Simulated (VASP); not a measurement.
# RbLuS2 (P1) in VASP: single point with r2SCAN

Aim: the single point of RbLuS2 with r2SCAN.

All numbers are computed with VASP 6.6.1; they aren't measurements. Logs are shortened: lines on timing, memory, paths and dates and some standing lists are left out, and cuts for length are marked.

## (1) The cell of the first run

The typed cell holds 4 atoms: a = 8.109 Å, b = 8.109 Å, c = 8.109 Å, α = 28.88°, β = 28.88°, γ = 28.88°.

## (2) Single point, r2SCAN

Input file POSCAR:

```
RbLuS2
1.0
    2.0222630000      1.1675540000      7.7657610000
   -2.0222630000      1.1675540000      7.7657610000
    0.0000000000     -2.3351080000      7.7657610000
Rb Lu S
1 1 2
Direct
    0.0838569408     -0.0765504839      0.0009372941
    0.4779511923      0.5101576857      0.5148594724
    0.1704158161      0.1447950140      0.4015757154
    0.7734280325      0.7501788310      0.7954562650
```

Input file INCAR.step1:

```
SYSTEM = RbLuS2
PREC = Accurate
ENCUT = 520
ISMEAR = -1
SIGMA = 0.086
LREAL = .FALSE.
LASPH = .TRUE.
NELM = 60
NBANDS = 31
GGA = PE
ALGO = Normal
EDIFF = 1E-4
LWAVE = .TRUE.
LCHARG = .FALSE.
```

Input file INCAR.step2:

```
SYSTEM = RbLuS2
PREC = Accurate
ENCUT = 520
EDIFF = 1E-7
ISMEAR = -1
SIGMA = 0.086
LREAL = .FALSE.
LASPH = .TRUE.
NELM = 60
ALGO = Normal
ISIF = 2
LWAVE = .FALSE.
LCHARG = .TRUE.
METAGGA = R2SCAN
LMIXTAU = .TRUE.
LELF = .TRUE.
LVHAR = .TRUE.
NBANDS = 31
ISTART = 1
```

Input file KPOINTS:

```
regular mesh
0
G
  4 4 4
  0 0 0
```

Potentials or basis: VASP PAW PBE potentials, release 64 (Rb_sv, Lu, S).

Started as:

```
> cat potpaw_PBE.64/Rb_sv/POTCAR potpaw_PBE.64/Lu/POTCAR potpaw_PBE.64/S/POTCAR > POTCAR
> cp INCAR.step1 INCAR
> mpirun -np 1 vasp_std > vasp.out
> cp INCAR.step2 INCAR
> mpirun -np 1 vasp_std > vasp.out
```

OUTCAR:

```text
SYSTEM = RbLuS2
   PREC = Accurate
   ENCUT = 520
   EDIFF = 1E-7
   ISMEAR = -1
   LREAL = .FALSE.
   LASPH = .TRUE.
   NELM = 60
   ISIF = 2
   METAGGA = R2SCAN
   ISTART = 1

 ion  position               nearest neighbor table
   1  0.084  0.923  0.001-   3 2.88   4 3.17   3 3.35   4 3.43   4 3.51   3 3.66   2 4.35   2 4.39
                             2 4.48   2 4.61   2 4.70   2 4.74
   2  0.478  0.510  0.515-   3 2.61   4 2.67   4 2.71   3 2.78   4 2.83   1 4.35   1 4.39   1 4.48
                             1 4.61   1 4.70   1 4.74
   3  0.170  0.145  0.402-   2 2.61   2 2.78   1 2.88   1 3.35   1 3.66
   4  0.773  0.750  0.795-   2 2.67   2 2.71   2 2.83   1 3.17   1 3.43   1 3.51

  LATTYP: Found a trigonal (rhomboedric) cell.
 ALAT       =     8.1092400318
 COS(alpha) =     0.8756216027

  Lattice vectors:

 A1 = (   2.0222630000,   1.1675540000,   7.7657610000)
 A2 = (  -2.0222630000,   1.1675540000,   7.7657610000)
 A3 = (   0.0000000000,  -2.3351080000,   7.7657610000)

Analysis of symmetry for initial positions (statically):
=====================================================================
 Subroutine PRICEL returns:
 Original cell was already a primitive cell.

 Routine SETGRP: Setting up the symmetry group for a
 trigonal (rhombohedral) supercell.

 Subroutine GETGRP returns: Found  1 space group operations
 (whereof  1 operations were pure point group operations)
 out of a pool of 12 trial point group operations.

The static configuration has the point symmetry C_1 .

Analysis of symmetry for dynamics (positions and initial velocities):
=====================================================================
 Subroutine PRICEL returns:
 Original cell was already a primitive cell.

 Routine SETGRP: Setting up the symmetry group for a
 trigonal (rhombohedral) supercell.

 Subroutine GETGRP returns: Found  1 space group operations
 (whereof  1 operations were pure point group operations)
 out of a pool of 12 trial point group operations.

The dynamic configuration has the point symmetry C_1 .

 Subroutine INISYM returns: Found  1 space group operations
 (whereof  1 operations are pure point group operations),
 and found     1 'primitive' translations

----------------------------------------------------------------------------------------

[... 87 lines left out ...]
   PREC   = accura    normal or accurate (medium, high low for compatibility)
   ISTART =      1    job   : 0-new  1-cont  2-samecut
   ICHARG =      0    charge: 1-file 2-atom 10-const
   ISPIN  =      1    spin polarized calculation?
   LNONCOLLINEAR =      F non collinear calculations
   LSORBIT =      F    spin-orbit coupling
   LASPH  =      T    aspherical Exc in radial PAW
   ENCUT  =  520.0 eV  38.22 Ry    6.18 a.u.  15.08 15.08 15.08*2*pi/ulx,y,z
   NELM   =     60;   NELMIN=  2; NELMDL=  0     # of ELM steps
   EDIFF  = 0.1E-06   stopping-criterion for ELM
   LREAL  =      F    real-space projection
   EDIFFG = 0.1E-05   stopping-criterion for IOM
   NSW    =      0    number of steps for IOM
   IBRION =     -1    ionic relax: 0-MD 1-quasi-New 2-CG
   NFREE  =      0    steps in history (QN), initial steepest desc. (CG)
   ISIF   =      2    stress and relaxation
   ISYM   =      2    0-nonsym 1-usesym 2-fastsym
   POTIM  = 0.5000    time-step for ionic-motion
   TEBEG  =    0.0;   TEEND  =   0.0 temperature during run
   PSTRESS=    0.0 pullay stress
   NELECT =      46.0000    total number of electrons
   NUPDOWN=      -1.0000    fix difference up-down
   EMIN   =  10.00;   EMAX   =-10.00  energy-range for DOS
   EFERMI =   0.00;   METHOD = LEGACY
   ISMEAR =    -1;   SIGMA  =   0.09  broadening in eV -4-tet -1-fermi 0-gaus
   EFERMI_NEDOS =   21; number of points for ismear=-14 and -15
   IALGO  =     38    algorithm
   IMIX   =      4    mixing-type and parameters
     AMIX     =   0.40;   BMIX     =  1.00
     AMIX_MAG =   1.60;   BMIX_MAG =  1.00
  volume/ion in A,a.u.               =      27.50       185.60
  Fermi-wavevector in a.u.,A,eV,Ry     =   1.224177  2.313359 20.389811  1.498609
  Thomas-Fermi vector in A             =   2.359261
   LORBIT       =      0    0 simple, 1 ext, 2 COOP (PROOUT), +10 PAW based schemes
   METAGGA = R2SCAN    functional components
   LHFCALC =     F    Hartree Fock is set to
   AEXX    =    0.0000 exact exchange contribution
   IVDW    =     0    specifies the selected vdW correction
   LEPSILON=     F    determine dielectric tensor
   LRPA    =     F    only Hartree local field effects (RPA)
 non-spin polarized calculation
  energy-cutoff  :      520.00
  volume of cell :      110.01
 maximum number of plane-waves:      2986
   NGX = 31   NGY = 31   NGZ = 31

 number of electron      46.0000001 magnetization

 Free energy of the ion-electron system (eV)
  ---------------------------------------------------
  ext. energy  EPLUGINS =         0.00000000
  ---------------------------------------------------
  free energy    TOTEN  =       -75.83577029 eV

  energy without entropy =      -75.83577027  energy(sigma->0) =      -75.83577028

 E-fermi :   2.7072     XC(G=0):  -9.5339

 val. band max:        1.2781999155   @ k =   0.0000   0.0000   0.0000
 cond. band min:       4.1278531935   @ k =   0.5000   0.5000   0.0000
 fundamental gap:      2.8496532780
 Fermi energy:         2.7072127707

 k-point     1 :       0.0000    0.0000    0.0000
  band No.  band energies     occupation
      1     -55.6489      2.00000
      2     -25.6848      2.00000
      3     -25.6416      2.00000
      4     -25.5553      2.00000
      5     -25.5500      2.00000
      6     -10.8398      2.00000
[... 805 lines left out ...]
     30       8.0025      0.00000
     31       8.3477      0.00000

 [... further k-points ...]
[... 5 lines left out ...]
  --------------------------------------------------------------------------------------
  -------------------------------------------------------------------------------------
  Total       -1.9656365     -0.2675419     -0.1844046     -0.1286620      0.0529463      0.3900348
  in kB      -28.6262142     -3.8963018     -2.6855454     -1.8737472      0.7710742      5.6802059
  external PRESSURE =     -11.7360205 kB  Pullay stress =       0.0000000 kB

 VOLUME and BASIS-vectors are now :
 -----------------------------------------------------------------------------
  energy-cutoff  :      520.00
  volume of cell :      110.01
      direct lattice vectors                 reciprocal lattice vectors
     2.022263000  1.167554000  7.765761000     0.247247762  0.142748572  0.042923460
    -2.022263000  1.167554000  7.765761000    -0.247247762  0.142748572  0.042923460
     0.000000000 -2.335108000  7.765761000     0.000000000 -0.285497145  0.042923460

 POSITION                                       TOTAL-FORCE (eV/Angst)
 -----------------------------------------------------------------------------------
     -1.69788      1.17390      7.82978        -0.171113     -0.748650      0.414202
     -0.06513     -0.04858     11.67169         0.552479     -0.127429      0.507452
      0.05181     -0.56970      5.56639        -0.316244      1.194295     -1.243522
      0.04702     -0.07858     18.00929        -0.065121     -0.318215      0.321869
 -----------------------------------------------------------------------------------
    total drift:                                0.002640     -0.000208      0.021317

  FREE ENERGIE OF THE ION-ELECTRON SYSTEM (eV)
  ---------------------------------------------------
  free  energy   TOTEN  =       -75.8357702938 eV

  energy  without entropy=      -75.8357702720  energy(sigma->0) =      -75.83577028
```

Run time: 33 min. Hardware: 1 thread of Intel Xeon Platinum 8259CL at 2.50GHz (Skylake/Cascade Lake), shared host; peak memory 0.64 GiB.

What came out:

| Item | Value |
| --- | --- |
| Free energy | -75.8358 eV |
| Pressure | -1.2 GPa |
| Largest force | 1.753 eV/Å |
| Band gap on the k mesh | 2.85 eV (least direct gap 3.49 eV) |

Forces in eV/Å, atoms in the order of the input:
```
Rb  -0.171 -0.749  0.414
Lu   0.552 -0.127  0.507
S   -0.316  1.194 -1.244
S   -0.065 -0.318  0.322
```

Caveat: the k points lie up to 0.45 Å⁻¹ apart; the atoms stand as in a frame of molecular dynamics; the PAW data sets were made with another functional, which shifts forces and pressure a little; spin-orbit coupling is left out, which moves the levels of the heavy elements.
